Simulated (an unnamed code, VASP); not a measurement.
# SnS in two plane-wave programs, part 2 of 2

Wanted: the spread between two codes on one cell, functional and k mesh. Of the first pair: The structure shown is the start of the unnamed-code relaxation below; VASP solves that cell, so the two are compared at the walk's first step.

VASP 6.6.1 and the unnamed code.

So far: The starting structure; the unnamed code: relaxation, PBE with D3(BJ); VASP: single point, PBE with D3(BJ), start cell, pair 1.

### 3. VASP: single point, PBE with D3(BJ), start cell, pair 1 (continued)

Level of this step: PBE with D3(BJ); plane waves and PAW (S, Sn_d) (VASP).

Numbers of over 12 decimals in the logs are rounded to 6 here.

OUTCAR, selected parts (step 3):

```text
ion  position               nearest neighbor table
   1  0.853  0.250  0.475-   7 2.64   8 2.69   8 2.69   8 3.24   8 3.24
   2  0.647  0.750  0.975-   8 2.64   7 2.69   7 2.69   7 3.24   7 3.24
   3  0.353  0.250  0.025-   5 2.64   6 2.69   6 2.69   6 3.24   6 3.24
   4  0.147  0.750  0.525-   6 2.64   5 2.69   5 2.69   5 3.24   5 3.24
   5  0.118  0.250  0.113-   3 2.64   4 2.69   4 2.69   4 3.24   4 3.24   8 3.45   8 3.45
   6  0.382  0.750  0.613-   4 2.64   3 2.69   3 2.69   3 3.24   3 3.24   7 3.45   7 3.45
   7  0.618  0.250  0.387-   1 2.64   2 2.69   2 2.69   2 3.24   2 3.24   6 3.45   6 3.45
   8  0.882  0.750  0.887-   2 2.64   1 2.69   1 2.69   1 3.24   1 3.24   5 3.45   5 3.45

  LATTYP: Found a simple orthorhombic cell.
 ALAT       =     3.9989020000
 B/A-ratio  =     1.0771014143
 C/A-ratio  =     2.7879752992

 Subroutine GETGRP returns: Found  8 space group operations
 (whereof  2 operations were pure point group operations)

The static configuration has the point symmetry S_2 .
 The point group associated with its full space group is D_2h.

 Found    243 irreducible k-points:

   k-points           NKPTS =    243   k-points in BZ     NKDIM =    243   number of bands    NBANDS=     49

   dimension x,y,z NGX =    80 NGY =   28 NGZ =   28
   dimension x,y,z NGXF=   160 NGYF=   56 NGZF=   56

   ENCUT  =  400.0 eV  29.40 Ry    5.42 a.u.  18.18  6.52  7.02*2*pi/ulx,y,z

   NELECT =      80.0000    total number of electrons

 k-points in reciprocal lattice and weights: Automatic mesh
   0.00000000  0.00000000  0.00000000       0.001
   0.25000000  0.00000000  0.00000000       0.002
   0.50000000  0.00000000  0.00000000       0.001
   0.00000000  0.06250000  0.00000000       0.002
   0.25000000  0.06250000  0.00000000       0.004
   0.50000000  0.06250000  0.00000000       0.002
   0.00000000  0.12500000  0.00000000       0.002
   0.25000000  0.12500000  0.00000000       0.004
   0.50000000  0.12500000  0.00000000       0.002
[...]
0.25000000  0.50000000  0.50000000       0.002
   0.50000000  0.50000000  0.50000000       0.001

 average (electrostatic) potential at core
       1 -85.0702       2 -85.0702       3 -85.0702       4 -85.0702       5-100.5950
       6-100.5950       7-100.5950       8-100.5950

 E-fermi :   6.6785

 k-point     1 :       0.0000    0.0000    0.0000
  band No.  band energies     occupation
    ...
     36       4.1527      2.00000
     37       4.4329      2.00000
     38       5.0808      2.00000
     39       5.4713      2.00000
     40       5.6772      2.00000
     41       7.1876      0.00000
     42       9.3949      0.00000
     43       9.4047      0.00000
     44       9.4379      0.00000
     45       9.7328      0.00000
    ...

 k-point     2 :       0.2500    0.0000    0.0000
  band No.  band energies     occupation
    ...
     36       4.0616      2.00000
     37       4.3692      2.00000
     38       4.5007      2.00000
     39       5.5245      2.00000
     40       5.6678      2.00000
     41       7.9246      0.00000
     42       9.1459      0.00000
     43       9.2434      0.00000
     44       9.5802      0.00000
     45       9.9959      0.00000
    ...

 k-point     3 :       0.5000    0.0000    0.0000
  band No.  band energies     occupation
    ...
     36       3.9554      2.00000
     37       4.1982      2.00000
     38       4.1982      2.00000
     39       5.6150      2.00000
     40       5.6150      2.00000
     41       9.0045      0.00000
     42       9.0045      0.00000
     43       9.1513      0.00000
     44       9.1513      0.00000
     45      10.3245      0.00000
    ...

 Edisp (eV)   -2.74870

  Total      -0.36884    -0.75250    -1.08838     0.00000     0.00000     0.00000
  in kB      -3.07737    -6.27844    -9.08080     0.00000     0.00000     0.00000
  external pressure =       -6.15 kB  Pullay stress =        0.00 kB

  energy-cutoff  :      400.00
  volume of cell :      192.03
      direct lattice vectors                 reciprocal lattice vectors
    11.148840000  0.000000000  0.000000000     0.089695430  0.000000000  0.000000000
     0.000000000  3.998902000  0.000000000     0.000000000  0.250068644  0.000000000
     0.000000000  0.000000000  4.307223000     0.000000000  0.000000000  0.232168151

 POSITION                                       TOTAL-FORCE (eV/Angst)
 -----------------------------------------------------------------------------------
      9.50933      0.99973      2.04496         0.002029     -0.000000      0.051153
      7.21393      2.99918      4.19857        -0.002029     -0.000000      0.051153
      3.93491      0.99973      0.10866         0.002029     -0.000000     -0.051153
      1.63951      2.99918      2.26227        -0.002029     -0.000000     -0.051153
      1.31886      0.99973      0.48579         0.033361      0.000000      0.056315
      4.25556      2.99918      2.63941        -0.033361     -0.000000      0.056315
      6.89328      0.99973      1.66782         0.033361     -0.000000     -0.056315
      9.82998      2.99918      3.82143        -0.033361      0.000000     -0.056315
 -----------------------------------------------------------------------------------
    total drift:                                0.000681      0.001035      0.000805

  FREE ENERGIE OF THE ION-ELECTRON SYSTEM (eV)
  ---------------------------------------------------
  free  energy   TOTEN  =       -38.1349031581 eV

  energy  without entropy=      -38.1349031581  energy(sigma->0) =      -38.13490316

 total charge
# of ion       s       p       d       tot
------------------------------------------
    1        1.354   2.340   0.000   3.694
    2        1.354   2.340   0.000   3.694
    3        1.354   2.340   0.000   3.694
    4        1.354   2.340   0.000   3.694
    5        1.348   0.732  10.007  12.087
    6        1.348   0.732  10.007  12.087
    7        1.348   0.732  10.007  12.087
    8        1.348   0.732  10.007  12.087
--------------------------------------------------
tot         10.807  12.288  40.026  63.121

[... 3 further parts left out ...]
```

The run ends at a pressure of -0.61 GPa, with forces up to 0.065 eV/Å.

### 4. Comparison

Known differences besides the potentials themselves: the cutoff is 420 eV in the unnamed code and 400 eV in VASP. Total energies have different zeros and are not compared.

Forces (eV/Å; atoms numbered as in POSCAR):

```
atom        unnamed x, y, z           VASP x, y, z
  S1    0.001, 0.000, 0.056    0.002, 0.000, 0.051
  S2   -0.001, 0.000, 0.056   -0.002, 0.000, 0.051
  S3   0.001, 0.000, -0.056   0.002, 0.000, -0.051
  S4  -0.001, 0.000, -0.056  -0.002, 0.000, -0.051
 Sn5    0.037, 0.000, 0.063    0.033, 0.000, 0.056
 Sn6   -0.037, 0.000, 0.063   -0.033, 0.000, 0.056
 Sn7   0.037, 0.000, -0.063   0.033, 0.000, -0.056
 Sn8  -0.037, 0.000, -0.063  -0.033, 0.000, -0.056
```

The forces differ by 3.8 meV/Å r.m.s., which is 11.1 % of the r.m.s. force of 0.034 eV/Å (both taken over all components).

### 5. The unnamed code: relaxation, PBE with D3(BJ)

This run makes the geometry at which the two programs are then compared. The cell compared in this pair holds 190.91 Å³, against 192.03 Å³ for the pair before.

The structure compared here is the end of the unnamed-code relaxation.

This is the run of step 2 again, met here at its other cell.

### 6. VASP: single point, PBE with D3(BJ), cell relaxed in part, pair 2

The same cell, functional, mesh and smearing now go to VASP, with its own data sets.

Input file INCAR:

```
SYSTEM = SnS
PREC = Accurate
ENCUT = 500
EDIFF = 1E-06
NELM = 120
ISMEAR = 0
SIGMA = 0.02
LREAL = .FALSE.
ALGO = Normal
GGA = PE
IVDW = 12
NBANDS = 49
LORBIT = 11
LWAVE = .FALSE.
LCHARG = .FALSE.
ISIF = 2
LASPH = .TRUE.
GGA_COMPAT = .FALSE.
EFERMI = MIDGAP
KPAR = 2
```

Input file POSCAR:

```
SnS
1.0
   11.1241799775      0.0000000000      0.0000000000
    0.0000000000      3.9843785045      0.0000000000
    0.0000000000      0.0000000000      4.3072225265
S Sn
4 4
Direct
    0.8530925295      0.2500000000      0.4742460366
    0.6469074705      0.7500000000      0.9742460366
    0.3530925295      0.2500000000      0.0257539634
    0.1469074705      0.7500000000      0.5257539634
    0.1178746872      0.2500000000      0.1178630204
    0.3821253128      0.7500000000      0.6178630204
    0.6178746872      0.2500000000      0.3821369796
    0.8821253128      0.7500000000      0.8821369796
```

Input file KPOINTS:

```
Automatic mesh
0
Gamma
4 16 16
0 0 0
```

The projector-augmented-wave data sets are S and Sn_d (PBE family, release 64).

The run is started by

```bash
mpirun -np 2 vasp_std
```

Log:

```text
[... set-up lines as in an earlier step ...]
 entering main loop
       N       E                     dE             d eps       ncg     rms          rms(c)
DAV:   1     0.892305688330E+03    0.89231E+03   -0.36331E+04 25683   0.215E+03
DAV:   2     0.123174792366E+03   -0.76913E+03   -0.74470E+03 23878   0.622E+02
DAV:   3    -0.255856895817E+02   -0.14876E+03   -0.14204E+03 28448   0.211E+02
DAV:   4    -0.362356133976E+02   -0.10650E+02   -0.10477E+02 28365   0.571E+01
[...]
DAV:  12    -0.353729244736E+02    0.14523E-04   -0.76351E-05 31674   0.451E-02    0.119E-02
DAV:  13    -0.353729271006E+02   -0.26270E-05   -0.92939E-06 23293   0.138E-02    0.489E-03
DAV:  14    -0.353729272915E+02   -0.19083E-06   -0.75897E-07 17492   0.607E-03
   1 F= -.38138084E+02 E0= -.38138084E+02  d E =-.184336-121
```

OUTCAR, selected parts (step 6):

```text
 Edisp (eV)   -2.76516

  Total      -0.07359    -0.07079    -0.31562     0.00000    -0.00000     0.00000
  in kB      -0.61757    -0.59413    -2.64877     0.00000    -0.00000     0.00000
  external pressure =       -1.29 kB  Pullay stress =        0.00 kB

 POSITION                                       TOTAL-FORCE (eV/Angst)
 -----------------------------------------------------------------------------------
      9.48995      0.99609      2.04268        -0.000468     -0.000000     -0.006031
      7.19632      2.98828      4.19629         0.000468      0.000000     -0.006031
      3.92786      0.99609      0.11093        -0.000468      0.000000      0.006031
      1.63423      2.98828      2.26454         0.000468      0.000000      0.006031
      1.31126      0.99609      0.50766        -0.002501     -0.000000     -0.006760
      4.25083      2.98828      2.66127         0.002501      0.000000     -0.006760
      6.87335      0.99609      1.64595        -0.002501      0.000000      0.006760
      9.81292      2.98828      3.79956         0.002501      0.000000      0.006760
 -----------------------------------------------------------------------------------
    total drift:                                0.000000     -0.000000      0.000000

  FREE ENERGIE OF THE ION-ELECTRON SYSTEM (eV)
  ---------------------------------------------------
  free  energy   TOTEN  =       -38.1380836456 eV

  energy  without entropy=      -38.1380836456  energy(sigma->0) =      -38.13808365

[... 1 part as in an earlier step ...]

[... 2 further parts left out ...]
[key lines of the parts left out:]
E-fermi :   6.7675
```

The run ends at a pressure of -0.13 GPa, with forces up to 0.0072 eV/Å.

### 7. Differences

What differs besides the data sets and the points named for the pairs above, as far as they apply: the cutoff is 420 eV in the unnamed code and 500 eV in VASP; the unnamed code's pressure holds a Pulay correction, VASP's none. Total energies have different zeros and are not compared.

Compared:

| quantity | unnamed code | VASP | difference |
| --- | --- | --- | --- |
| pressure (GPa) | -0.08 | -0.13 | +0.05 |
| gap on the k mesh (eV) | 0.656 | 0.658 | -0.002 |

The largest component of a force difference here is 7 meV/Å. A gap on the mesh is an upper bound, since the band edges may lie between its points.

### 8. Results

```yaml
r_m_s_force_difference_single_point_pbe_with_d3_bj_start_cell_pair_1: 3.8 meV/Å
difference_in_gap_on_the_k_mesh_single_point_pbe_with_d3_bj_cell_relaxed_in_part_pair_2: -0.0019 eV
```

The r.m.s. force difference is 3.8 meV/Å (single point, PBE with D3(BJ), start cell, pair 1), within the 12 meV/Å picked in this series as the mark of a large difference. Such differences can come from data sets, numerical settings and the points named under the comparisons, not from the functional's error against experiment.

[Lines on the potential files, build, host, timing and source positions are cut from VASP's logs without a mark.]

[Logs are printed without paths, hosts, clocks, repeated set-up lines and the standing remarks that a program may print on its own settings, such as how far it seeks lower states.]

[Hosts, paths, dates, database ids (printed as entryN), source tags and the programs' standing remarks are cut or masked in the printed files.]

[VASP runs that did not converge can be left out without a line of their own.]
